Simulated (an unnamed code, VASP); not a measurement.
# MgH2 in two plane-wave programs, part 2 of 2

Aim: how closely do two programs agree when they are given the same cell, functional and k mesh? The cell is taken from a series of runs on this material, whose earlier steps may have relaxed, scaled, displaced or heated it; both programs get it as it stands. Other levels of theory on this material are compared in a session of their own.

VASP 6.6.1 and the unnamed code.

So far: Starting point; VASP: zone-centre phonons, PBEsol.

### Step 3. The unnamed code: zone-centre phonons, PBEsol

Level of this step: the unnamed code beside VASP: Kohn-Sham DFT, plane waves, PBEsol (unnamed code).

Unnamed-code runs on norm-conserving files, of PseudoDojo where its log says so.

The same cell, functional, mesh and smearing now go to the unnamed code, which takes its cutoff from its data sets.

input.yaml reads:

```yaml
crystal:
  lattice:
    - [0.0, 2.3644772613, 2.3644772613]
    - [2.3644772613, 0.0, 2.3644772613]
    - [2.3644772613, 2.3644772613, 0.0]
  atoms:
    - { symbol: Mg, position: [0.0, 0.0, 0.0] }
    - { symbol: H, position: [0.75, 0.75, 0.75] }
    - { symbol: H, position: [0.25, 0.25, 0.25] }
kpoints:
  mp_grid: { grid: [16, 16, 16] }
hamiltonian:
  xc: pbesol
  pseudopotentials: { kind: nc }
scf:
  occupations: { method: methfessel_paxton, width: 0.15 }
output:
  eigenvalues: true
phonons:
  method: dfpt
```

Command:

```
$ dft run input.yaml --threads 4 --pin off --max-ram 7168MiB --backend cpu --events-out ev --progress --plain --runs-dir out
```

Numbers of over 12 decimals in the logs are rounded to 6 here.

What it wrote:

```text
zone centre: on kpoints.mp_grid the ground state, and the responses unless they are solved on pairs of k-points, stand on 349 of the mesh's 4096 k-points, reduced under 8 symmetry operations, with k and −k counted as one. Each operation leaves every solved displacement unchanged or reverses it
Engine: dft, aarch64-unknown-linux-gnu
Pseudopotentials: kind: nc
Pseudopotential: Mg, nc, valence charge 10, recommended cutoff 1142.878222 eV (normal), Mg.nc.paw (PseudoDojo's, or run here from an input of PseudoDojo's: the run reads no file of this project's for it)
Pseudopotential: H, nc, valence charge 1, recommended cutoff 979.609905 eV (normal), H.nc.paw (PseudoDojo's, or run here from an input of PseudoDojo's: the run reads no file of this project's for it)
Functional definition: PBEsol
  exchange = pbesol_x
  correlation = pbesol_c
Crystal: 3 atoms, lattice volume = 26.438 Å³
Basis set: ecut = 1142.878222 eV, 2277 PW (Γ), exchange–correlation on 80×80×80 points (8 copies of the dense FFT grid, shifted against one another)
Bands: 10, of which v1, the nominal top of the filled ones, is band 6 counted from 1 (5 counted from 0)
Symmetry: 48 space group operations
k-points: 349 of 4096 (irreducible under 8 space group operations, time reversal used)
Non-local potential: Mg, projectors of the file, l = 0: 2, l = 1: 2
Non-local potential: H, projectors of the file, l = 0: 2, l = 1: 1
Initial density: superposition of atomic densities (chi_scale 0.1, normalization cell, long waves kept (reshape's long-wave potential 0.00 eV rms))
Initial wavefunctions: pseudopotential atomic-orbital guess
Functional: x = pbesol(κ = 0.804, μ = 0.123457), c = pbesol(β = 0.046)
SCF iter   1: F=—  HF=-1645.905648 eV  |F-HF|=—  |Δ(HF+E_count)|=         —  Δρ=8.41e-2  dr2=1.61e0  ethr=3.10e-3  ⟨swp⟩=5.8  Hψ=23527  notcnv=0
preconditioner: auto → none  [metal: Δε(μ)=0.082 eV  Ē_g=12.091 eV  σ=0.150 eV  W_gap=0.42  n_scr=8 (ndim 8)  ℏωp=14.4 eV  f_vac=0.000  D(μ)=0.12/eV (n_scr^D=0)  sad-step TF]
SCF iter   2: F=—  HF=-1645.527337 eV  |F-HF|=—  |Δ(HF+E_count)|=   3.78e-1  S|Δr|=    0.00e0  Δρ=4.55e-2  dr2=5.44e-1  ethr=3.10e-3  ⟨swp⟩=2.0  Hψ=7658  notcnv=0
SCF iter   3: F=—  HF=-1645.343620 eV  |F-HF|=—  |Δ(HF+E_count)|=   1.84e-1  S|Δr|=    0.00e0  Δρ=5.30e-3  dr2=2.55e-3  ethr=3.10e-3  ⟨swp⟩=2.5  Hψ=5864  notcnv=0  defer=2
SCF iter   4: F=—  HF=-1645.344879 eV  |F-HF|=—  |Δ(HF+E_count)|=   1.26e-3  S|Δr|=    0.00e0  Δρ=9.56e-4  dr2=1.04e-4  ethr=2.13e-5  ⟨swp⟩=2.3  Hψ=5038  notcnv=0  defer=1
SCF iter   5: F=—  HF=-1645.344857 eV  |F-HF|=—  |Δ(HF+E_count)|=   2.19e-5  S|Δr|=    0.00e0  Δρ=1.48e-4  dr2=5.32e-6  ethr=8.69e-7  ⟨swp⟩=2.3  Hψ=5475  notcnv=0  defer=1
SCF iter   6: F=—  HF=-1645.344858 eV  |F-HF|=—  |Δ(HF+E_count)|=   1.30e-7  S|Δr|=    0.00e0  Δρ=8.34e-6  dr2=1.22e-8  ethr=4.43e-8  ⟨swp⟩=1.9  Hψ=4030  notcnv=0  defer=1
SCF iter   7: F=—  HF=-1645.344858 eV  |F-HF|=—  |Δ(HF+E_count)|=   5.11e-7  S|Δr|=    0.00e0  Δρ=4.52e-7  dr2=2.47e-11  ethr=1.02e-10  ⟨swp⟩=2.2  Hψ=4395  notcnv=0  defer=1
SCF iter   8: F=-1645.344858 eV  HF=-1645.344858 eV  |F-HF|=4.55e-13  |Δ(HF+E_count)|=  1.59e-12  S|Δr|=    0.00e0  Δρ=5.19e-8  dr2=8.72e-14  ethr=1.00e-12  ⟨swp⟩=7.0  Hψ=18377  notcnv=0
SCF 1 converged in 8 iterations: F = -1645.344858 eV  dr2 = 8.72e-14
DFPT response loops at Γ: preconditioner auto → Kerker (q_TF=auto, 2.392 Å⁻¹) (partly filled bands, converged f_vac=0.000); β = 1.00, the filter's whole step (`scf.mixing.beta` (0.50) is not read by the response loops under this deck's `scf.mixing.preconditioner`; to damp them name `kerker` or `kerker_dos`, under which they read `scf.mixing.beta`, and type it under 1.00, their step now; both keys bind the ground state too); Broyden in place of MSR1
SCF converged after 8 iterations
Stability not checked: this state was not tested for a lower state beside it, because cold or Methfessel-Paxton smearing, or corrected tetrahedra, fill the levels in a way that the test cannot read (fill_not_monotonic; see scf.lower_state_search)
Free energy (F): -1645.344858 eV
Harris-Foulkes:  -1645.344858 eV  (|F-HF|=4.55e-13)
Internal energy: -1645.344843 eV  (E = F + TS)
E sigma→0 (E₀):  -1645.344854 eV
Entropy (-TS):   -0.000015 eV (-0.005 meV/atom)
Fermi energy:    5.747622 eV
--- Per-component energies (eV) ---
  E_band       = -361.184304
  E_kinetic    = 954.032706
  E_local      = -1695.755771  (includes V_loc(G=0)·N_el)
  E_nonlocal   = -498.634048
  E_hartree    = 590.900730
  E_xc         = -231.727285
  E_vxc        = -302.628647  (∫ρ·V_xc dr)
  E_ewald      = -764.161176
  E_smearing   = -0.000015  (= −TS)
  E_closure    = 0.000000  (closes the sum)
  Σ components = -1645.344858   (vs F -1645.344858, Δ=0.00e0)
--- Band table (eV; the first three rows and the last of 349) ---
  k-point 0: bands = ["-70.3374", "-37.2781", "-37.2781", "-37.2781", "-4.3526", "6.8761", "15.1466", "15.1466", "15.1466", "17.7240"]
  k-point 1: bands = ["-70.3374", "-37.2789", "-37.2782", "-37.2782", "-4.2794", "6.7026", "14.7096", "15.0228", "15.0228", "17.9779"]
  k-point 2: bands = ["-70.3372", "-37.2812", "-37.2786", "-37.2786", "-4.0607", "6.1994", "13.9307", "14.7626", "14.7626", "17.3973"]
  k-point 348: bands = ["-70.3354", "-37.2921", "-37.2921", "-37.2858", "1.3079", "1.3079", "6.6034", "7.2236", "15.5997", "15.5997"]
--- Phonons (Γ-DFPT): 2 representative perturbations + reference, on 349 of 4096 k-points (Σ response iterations 6) ---
  k mesh reduced under 8 symmetry operations, with k and −k counted as one. Each operation leaves every solved displacement unchanged or reverses it
  ASR residual: 1.200e-3 → 0.000e0 eV/Å²; symmetrization residual: 1.173e-6 eV/Å²
  ASR residual per site (eV/Å²): 1.20e-3 2.34e-6 2.34e-6
  Γ frequencies (cm⁻¹): 0.00 0.00 0.00 707.58 707.58 707.58 1123.54 1123.54 1123.54
  non-analytic LO–TO correction: not included (Born effective charges unavailable; polar crystals: no LO–TO splitting at Γ)
```

It took 19 s on 4 threads of Arm Neoverse V2, shared host.

### Step 4. Side by side

Known differences besides the potentials themselves: the data sets hold 12 valence electrons in the unnamed code (on norm-conserving files, of PseudoDojo where its log says so) and 4 in VASP; the cutoff is 1142.88 eV in the unnamed code and 600 eV in VASP. Total energies have different zeros and are not compared.

The two programs side by side:

| quantity | unnamed code | VASP | difference |
| --- | --- | --- | --- |
| optical mode 1 to 3 (cm⁻¹) | 707.6 | 712.5 | -0.70 % |
| optical mode 4 to 6 (cm⁻¹) | 1123.5 | 1128.0 | -0.39 % |

Modes are paired by rising frequency, not by their patterns, so a pair may set unlike modes beside each other; they are those without the splitting of longitudinal modes.

### Step 5. Outcome

```
r.m.s. difference of the optical zone-centre modes, each program's sorted by frequency (zone-centre phonons, PBEsol) : 4.7 cm⁻¹
difference in optical mode 1 to 3 (zone-centre phonons, PBEsol)                                                      : -0.7 %
```

**Reading.** The r.m.s. difference of the optical zone-centre modes, each program's sorted by frequency is 4.7 cm⁻¹ (zone-centre phonons, PBEsol). The data sets hold unlike numbers of valence electrons (12 in the unnamed code and 4 in VASP), so part of the differences may come from the potentials. Among the rows given in per cent, the largest difference of the zone-centre phonons, PBEsol pair is in optical mode 1 to 3, -0.7 %. 5 further pairs of this series are not shown here. How closely two codes agree says nothing of how well the functional describes the real material.

[Lines on the potential files, build, host, timing and source positions are cut from VASP's logs without a mark.]

[Logs are printed without paths, hosts, clocks, repeated set-up lines and the standing remarks that a program may print on its own settings, such as how far it seeks lower states.]

[Hosts, paths, dates, database ids (printed as entryN), source tags and the programs' standing remarks are cut or masked in the printed files.]

[VASP runs that did not converge can be left out without a line of their own.]
